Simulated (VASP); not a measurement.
# KCaF3 (P4/mmm) in VASP: a series of runs

Runs on KCaF3. Level: PBEsol. Tasks: single point.

Everything below comes from runs of VASP 6.6.1. Logs are shortened: lines on timing, memory, paths and dates and some standing lists are left out, and cuts for length are marked.

## 1. The cell of the first run

The structure is tetragonal, space group P4/mmm (No. 123). The conventional cell has a = 4.549 Å, b = 4.549 Å, c = 4.347 Å, α = 90.00°, β = 90.00°, γ = 90.00°. Within 4.1 Å of K (site symmetry 4/mmm) lie 12 F at 3.15 to 3.22 Å and 8 Ca at 3.88 Å. Ca (site symmetry 4/mmm) has 6 F at 2.17 to 2.27 Å within 2.9 Å. F (site symmetry mmm) has 2 Ca at 2.27 Å within 3.0 Å. F (site symmetry 4/mmm) has 2 Ca at 2.17 Å within 2.9 Å.

## 2. Single point, PBEsol (strain +0.015 along x and y, -0.030 along z)

INCAR

```
SYSTEM = KCaF3
  ALGO = Normal
  EDIFF = 1E-6
  ENCUT = 520
  GGA = PS
  ISIF = 2
  ISMEAR = 0
  LASPH = .TRUE.
  LCHARG = .FALSE.
  LREAL = .FALSE.
  LWAVE = .FALSE.
  NBANDS = 28
  NELM = 100
  PREC = Accurate
  SIGMA = 0.05
```

KPOINTS

```
k-points
0
G
  6 6 6
  0 0 0
```

POSCAR

```
KCaF3
1.0
    4.5489518900      0.0000000000      0.0000000000
    0.0000000000      4.5489518900      0.0000000000
    0.0000000000      0.0000000000      4.3472742200
K Ca F
1 1 3
Direct
    0.5000000000      0.5000000000      0.5000000000
    0.0000000000      0.0000000000      0.0000000000
    0.0000000000      0.5000000000      0.0000000000
    0.0000000000      0.0000000000      0.5000000000
    0.5000000000      0.0000000000      0.0000000000
```

Potentials or basis: VASP PAW PBE potentials, release 64 (K_sv, Ca_sv, F).

The run is started by

```console
$ cat potpaw_PBE.64/K_sv/POTCAR potpaw_PBE.64/Ca_sv/POTCAR potpaw_PBE.64/F/POTCAR > POTCAR
$ mpirun -np 1 vasp_std > vasp.out
```

OUTCAR:

```text
SYSTEM = KCaF3
   EDIFF = 1E-6
   ENCUT = 520
   GGA = PS
   ISIF = 2
   ISMEAR = 0
   LASPH = .TRUE.
   LREAL = .FALSE.
   NELM = 100
   PREC = Accurate

 ion  position               nearest neighbor table
   1  0.500  0.500  0.500-
   2  0.000  0.000  0.000-   4 2.17   4 2.17   5 2.27   3 2.27   3 2.27   5 2.27
   3  0.000  0.500  0.000-   2 2.27   2 2.27
   4  0.000  0.000  0.500-   2 2.17   2 2.17
   5  0.500  0.000  0.000-   2 2.27   2 2.27

  LATTYP: Found a simple tetragonal cell.
 ALAT       =     4.5489518900
 C/A-ratio  =     0.9556650246

  Lattice vectors:

 A1 = (   4.5489518900,   0.0000000000,   0.0000000000)
 A2 = (   0.0000000000,   4.5489518900,   0.0000000000)
 A3 = (   0.0000000000,   0.0000000000,   4.3472742200)

Analysis of symmetry for initial positions (statically):
=====================================================================
 Subroutine PRICEL returns:
 Original cell was already a primitive cell.

 Routine SETGRP: Setting up the symmetry group for a
 simple tetragonal supercell.

 Subroutine GETGRP returns: Found 16 space group operations
 (whereof 16 operations were pure point group operations)
 out of a pool of 16 trial point group operations.

The static configuration has the point symmetry D_4h.

Analysis of symmetry for dynamics (positions and initial velocities):
=====================================================================
 Subroutine PRICEL returns:
 Original cell was already a primitive cell.

 Routine SETGRP: Setting up the symmetry group for a
 simple tetragonal supercell.

 Subroutine GETGRP returns: Found 16 space group operations
 (whereof 16 operations were pure point group operations)
 out of a pool of 16 trial point group operations.

The dynamic configuration has the point symmetry D_4h.

 Subroutine INISYM returns: Found 16 space group operations
 (whereof 16 operations are pure point group operations),
 and found     1 'primitive' translations

----------------------------------------------------------------------------------------

                                     Primitive cell
[... 86 lines left out ...]
   NGXF,Y,Z  is equivalent  to a cutoff of  26.31, 26.31, 24.47 a.u.
 SYSTEM =  KCaF3
   PREC   = accura    normal or accurate (medium, high low for compatibility)
   ISTART =      0    job   : 0-new  1-cont  2-samecut
   ICHARG =      2    charge: 1-file 2-atom 10-const
   ISPIN  =      1    spin polarized calculation?
   LNONCOLLINEAR =      F non collinear calculations
   LSORBIT =      F    spin-orbit coupling
   LASPH  =      T    aspherical Exc in radial PAW
   ENCUT  =  520.0 eV  38.22 Ry    6.18 a.u.   8.46  8.46  8.08*2*pi/ulx,y,z
   NELM   =    100;   NELMIN=  2; NELMDL= -5     # of ELM steps
   EDIFF  = 0.1E-05   stopping-criterion for ELM
   LREAL  =      F    real-space projection
   EDIFFG = 0.1E-04   stopping-criterion for IOM
   NSW    =      0    number of steps for IOM
   IBRION =     -1    ionic relax: 0-MD 1-quasi-New 2-CG
   NFREE  =      0    steps in history (QN), initial steepest desc. (CG)
   ISIF   =      2    stress and relaxation
   ISYM   =      2    0-nonsym 1-usesym 2-fastsym
   POTIM  = 0.5000    time-step for ionic-motion
   TEBEG  =    0.0;   TEEND  =   0.0 temperature during run
   PSTRESS=    0.0 pullay stress
   NELECT =      40.0000    total number of electrons
   NUPDOWN=      -1.0000    fix difference up-down
   EMIN   =  10.00;   EMAX   =-10.00  energy-range for DOS
   EFERMI =   0.00;   METHOD = LEGACY
   ISMEAR =     0;   SIGMA  =   0.05  broadening in eV -4-tet -1-fermi 0-gaus
   EFERMI_NEDOS =   21; number of points for ismear=-14 and -15
   IALGO  =     38    algorithm
   IMIX   =      4    mixing-type and parameters
     AMIX     =   0.40;   BMIX     =  1.00
     AMIX_MAG =   1.60;   BMIX_MAG =  1.00
  volume/ion in A,a.u.               =      17.99       121.41
  Fermi-wavevector in a.u.,A,eV,Ry     =   1.249535  2.361278 21.243272  1.561336
  Thomas-Fermi vector in A             =   2.383571
   LORBIT       =      0    0 simple, 1 ext, 2 COOP (PROOUT), +10 PAW based schemes
   GGA     = PS    functional components
   LHFCALC =     F    Hartree Fock is set to
   AEXX    =    0.0000 exact exchange contribution
   IVDW    =     0    specifies the selected vdW correction
   LEPSILON=     F    determine dielectric tensor
   LRPA    =     F    only Hartree local field effects (RPA)
 non-spin polarized calculation
 Gauss-broadening in eV      SIGMA  =   0.05
  energy-cutoff  :      520.00
  volume of cell :       89.96
 maximum number of plane-waves:      2444
 NGX is ok and might be reduce to    36
   NGX = 17   NGY = 17   NGZ = 17

 number of electron      40.0000026 magnetization

 Free energy of the ion-electron system (eV)
  ---------------------------------------------------
  ext. energy  EPLUGINS =         0.00000000
  ---------------------------------------------------
  free energy    TOTEN  =       -26.23056152 eV

  energy without entropy =      -26.23056152  energy(sigma->0) =      -26.23056152

 E-fermi :  -2.3224     XC(G=0):  -8.6299

 val. band max:       -2.6693935071   @ k =   0.5000   0.5000   0.5000
 cond. band min:       3.3357678019   @ k =   0.0000   0.0000   0.0000
 fundamental gap:      6.0051613090
 Fermi energy:        -2.3224055108

 k-point     1 :       0.0000    0.0000    0.0000
  band No.  band energies     occupation
      1     -37.9683      2.00000
      2     -29.2202      2.00000
      3     -21.8604      2.00000
      4     -21.6266      2.00000
      5     -21.5681      2.00000
      6     -19.2460      2.00000
[... 733 lines left out ...]
     27       8.1148      0.00000
     28       8.8881      0.00000

 [... further k-points ...]
[... 5 lines left out ...]
  --------------------------------------------------------------------------------------
  -------------------------------------------------------------------------------------
  Total       -1.8916454     -1.8916454      0.4183146      0.0000000     -0.0000000      0.0000000
  in kB      -33.6907424    -33.6907424      7.4503016      0.0000000     -0.0000000      0.0000000
  external PRESSURE =     -19.9770610 kB  Pullay stress =       0.0000000 kB

 VOLUME and BASIS-vectors are now :
 -----------------------------------------------------------------------------
  energy-cutoff  :      520.00
  volume of cell :       89.96
      direct lattice vectors                 reciprocal lattice vectors
     4.548951890  0.000000000  0.000000000     0.219830859  0.000000000  0.000000000
     0.000000000  4.548951890  0.000000000     0.000000000  0.219830859  0.000000000
     0.000000000  0.000000000  4.347274220     0.000000000  0.000000000  0.230029197

 POSITION                                       TOTAL-FORCE (eV/Angst)
 -----------------------------------------------------------------------------------
      2.27448      2.27448      2.17364         0.000000      0.000000      0.000000
      0.00000      0.00000      0.00000         0.000000      0.000000      0.000000
      0.00000      2.27448      0.00000         0.000000      0.000000      0.000000
      0.00000      0.00000      2.17364         0.000000      0.000000      0.000000
      2.27448      0.00000      0.00000         0.000000      0.000000      0.000000
 -----------------------------------------------------------------------------------
    total drift:                                0.000000      0.000000     -0.000000

  FREE ENERGIE OF THE ION-ELECTRON SYSTEM (eV)
  ---------------------------------------------------
  free  energy   TOTEN  =       -26.2305615219 eV

  energy  without entropy=      -26.2305615219  energy(sigma->0) =      -26.23056152
```

OSZICAR:

```text
N       E                     dE             d eps       ncg     rms          rms(c)
DAV:   1     0.371839458308E+03    0.37184E+03   -0.21354E+04  2240   0.139E+03
DAV:   2    -0.466158172633E+01   -0.37650E+03   -0.36666E+03  2708   0.389E+02
DAV:   3    -0.272647895679E+02   -0.22603E+02   -0.22523E+02  2924   0.973E+01
DAV:   4    -0.287352828900E+02   -0.14705E+01   -0.14682E+01  4044   0.152E+01
DAV:   5    -0.287439380459E+02   -0.86552E-02   -0.86548E-02  2820   0.137E+00    0.929E+00
DAV:   6    -0.264193553392E+02    0.23246E+01   -0.96891E+00  2532   0.172E+01    0.397E+00
DAV:   7    -0.263039656153E+02    0.11539E+00   -0.44487E-01  3564   0.454E+00    0.230E+00
DAV:   8    -0.262303263057E+02    0.73639E-01   -0.18021E-01  2912   0.353E+00    0.445E-01
DAV:   9    -0.262300987715E+02    0.22753E-03   -0.36505E-02  3524   0.120E+00    0.240E-01
DAV:  10    -0.262304584492E+02   -0.35968E-03   -0.35857E-03  3040   0.388E-01    0.116E-01
DAV:  11    -0.262305299556E+02   -0.71506E-04   -0.32511E-04  3252   0.138E-01    0.419E-02
DAV:  12    -0.262305606127E+02   -0.30657E-04   -0.76552E-05  3276   0.516E-02    0.647E-03
DAV:  13    -0.262305623775E+02   -0.17649E-05   -0.61524E-06  2764   0.156E-02    0.717E-03
DAV:  14    -0.262305615219E+02    0.85560E-06   -0.39675E-06  2440   0.120E-02
   1 F= -.26230562E+02 E0= -.26230562E+02  d E =-.306193E-24
```

stdout:

```text
POSCAR found type information on POSCAR K CaF
 POSCAR found :  3 types and       5 ions
 scaLAPACK will be used
 -----------------------------------------------------------------------------
|                                                                             |
|                                                                             |
|     You enforced a specific xc type in the INCAR file but a different       |
|     I HOPE YOU KNOW WHAT YOU ARE DOING!                                     |
|                                                                             |
 -----------------------------------------------------------------------------

 LDA part: xc-table for (Slater+PW92), standard interpolation
 POSCAR, INCAR and KPOINTS ok, starting setup
 FFT: planning ... GRIDC
 FFT: planning ... GRID_SOFT
 FFT: planning ... GRID
 WAVECAR not read
 entering main loop
```

Run time: 1.8 min. Hardware: 1 thread of Intel Xeon Platinum 8375C at 2.90GHz (Ice Lake), shared host; peak memory 0.24 GiB.

What came out:

| Quantity | Value |
| --- | --- |
| Free energy | -26.2306 eV |
| Pressure | -2.0 GPa |
| Band gap on the k mesh | 6.01 eV (least direct gap 6.17 eV) |

Stress tensor (GPa, compression positive):
```
-3.37  0.00  0.00
 0.00 -3.37  0.00
 0.00  0.00  0.75
```

Caveat: the cell differs from its parent crystal (strain +0.015 along x and y, -0.030 along z); the stress differs between the axes, so the cell is off its rest shape; the PAW data sets were made with another functional, which shifts forces and pressure a little.

## 3. Single point, PBEsol (strain +0.000 along x and y, +0.015 along z)

INCAR

```
SYSTEM = KCaF3
PREC     = Accurate       ! precision mode
ENCUT    = 520            ! plane-wave cutoff, eV
EDIFF    = 1E-6           ! SCF threshold, eV
ISMEAR   = 0              ! smearing method
SIGMA    = 0.05           ! smearing width, eV
LREAL    = .False.        ! projectors in reciprocal space
LASPH    = .True.         ! aspherical terms in the spheres
NELM     = 60             ! most SCF steps
ALGO     = Normal         ! electronic algorithm
ISIF     = 2              ! what is computed and relaxed
LWAVE    = .False.        ! write WAVECAR
LCHARG   = .False.        ! write CHGCAR
GGA      = PS             ! functional
NBANDS   = 28             ! bands
```

KPOINTS

```
regular mesh
0
Gamma
  6 6 6
  0 0 0
```

POSCAR, as its differences from that of step 2:

```diff
@@ -2,5 +2,5 @@
 1.0
-    4.5489518900      0.0000000000      0.0000000000
-    0.0000000000      4.5489518900      0.0000000000
-    0.0000000000      0.0000000000      4.3472742200
+    4.4817260000      0.0000000000      0.0000000000
+    0.0000000000      4.4817260000      0.0000000000
+    0.0000000000      0.0000000000      4.5489518900
 K Ca F
```

Potentials or basis: VASP PAW PBE potentials, release 64 (K_sv, Ca_sv, F).

The run is started by

```console
$ cat potpaw_PBE.64/K_sv/POTCAR potpaw_PBE.64/Ca_sv/POTCAR potpaw_PBE.64/F/POTCAR > POTCAR
$ mpirun -np 1 vasp_std > vasp.out
```

OUTCAR:

```text
SYSTEM = KCaF3
   PREC = Accurate
   ENCUT = 520
   EDIFF = 1E-6
   ISMEAR = 0
   LREAL = .False.
   LASPH = .True.
   NELM = 60
   ISIF = 2
   GGA = PS

 ion  position               nearest neighbor table
   1  0.500  0.500  0.500-
   2  0.000  0.000  0.000-   3 2.24   5 2.24   3 2.24   5 2.24   4 2.27   4 2.27
   3  0.000  0.500  0.000-   2 2.24   2 2.24
   4  0.000  0.000  0.500-   2 2.27   2 2.27
   5  0.500  0.000  0.000-   2 2.24   2 2.24

  LATTYP: Found a simple tetragonal cell.
[... 947 lines left out ...]
  --------------------------------------------------------------------------------------
  -------------------------------------------------------------------------------------
  Total       -1.3849290     -1.3849290     -2.0227413      0.0000000     -0.0000000      0.0000000
  in kB      -24.2848895    -24.2848895    -35.4690026      0.0000000     -0.0000000      0.0000000
  external PRESSURE =     -28.0129272 kB  Pullay stress =       0.0000000 kB

 VOLUME and BASIS-vectors are now :
 -----------------------------------------------------------------------------
  energy-cutoff  :      520.00
  volume of cell :       91.37
      direct lattice vectors                 reciprocal lattice vectors
     4.481726000  0.000000000  0.000000000     0.223128322  0.000000000  0.000000000
     0.000000000  4.481726000  0.000000000     0.000000000  0.223128322  0.000000000
     0.000000000  0.000000000  4.548951890     0.000000000  0.000000000  0.219830859

 POSITION                                       TOTAL-FORCE (eV/Angst)
 -----------------------------------------------------------------------------------
      2.24086      2.24086      2.27448         0.000000      0.000000      0.000000
      0.00000      0.00000      0.00000         0.000000      0.000000      0.000000
      0.00000      2.24086      0.00000         0.000000      0.000000      0.000000
      0.00000      0.00000      2.27448         0.000000      0.000000      0.000000
      2.24086      0.00000      0.00000         0.000000      0.000000      0.000000
 -----------------------------------------------------------------------------------
    total drift:                                0.000000      0.000000     -0.000000

  FREE ENERGIE OF THE ION-ELECTRON SYSTEM (eV)
  ---------------------------------------------------
  free  energy   TOTEN  =       -26.2409751540 eV

  energy  without entropy=      -26.2409751540  energy(sigma->0) =      -26.24097515
```

Run time: 1.9 min. Hardware: 1 thread of Intel Xeon Platinum 8375C at 2.90GHz (Ice Lake), shared host; peak memory 0.25 GiB.

Results:

```yaml
Free_energy: -26.2410 eV
Pressure: -2.8 GPa
Band_gap_on_the_k_mesh: 5.96 eV (least direct gap 6.14 eV)
```

Stress tensor (GPa, compression positive):
```
-2.43  0.00  0.00
 0.00 -2.43  0.00
 0.00  0.00 -3.55
```

Levels at points of the mesh, in eV from the valence-band top:
```csv
k point,band 17,band 18,band 19,band 20,band 21,band 22,band 23,band 24
"(0.00, 0.00, 0.00)",-0.36,-0.18,-0.18,-0.18,5.96,8.74,8.74,8.79
"(0.50, 0.00, 0.00)",-0.63,-0.48,-0.25,-0.24,8.06,8.59,9.10,9.51
"(0.50, 0.50, 0.00)",-0.52,-0.52,-0.49,-0.01,9.04,9.28,9.31,9.31
"(0.00, 0.00, 0.50)",-0.56,-0.51,-0.25,-0.25,8.00,8.60,9.12,9.48
"(0.50, 0.00, 0.50)",-0.58,-0.58,-0.50,-0.01,8.98,9.30,9.34,9.35
"(0.50, 0.50, 0.50)",-1.23,0.00,0.00,0.00,9.58,9.58,9.60,9.85
```

Caveat: the cell differs from its parent crystal (strain +0.000 along x and y, +0.015 along z); the PAW data sets were made with another functional, which shifts forces and pressure a little.
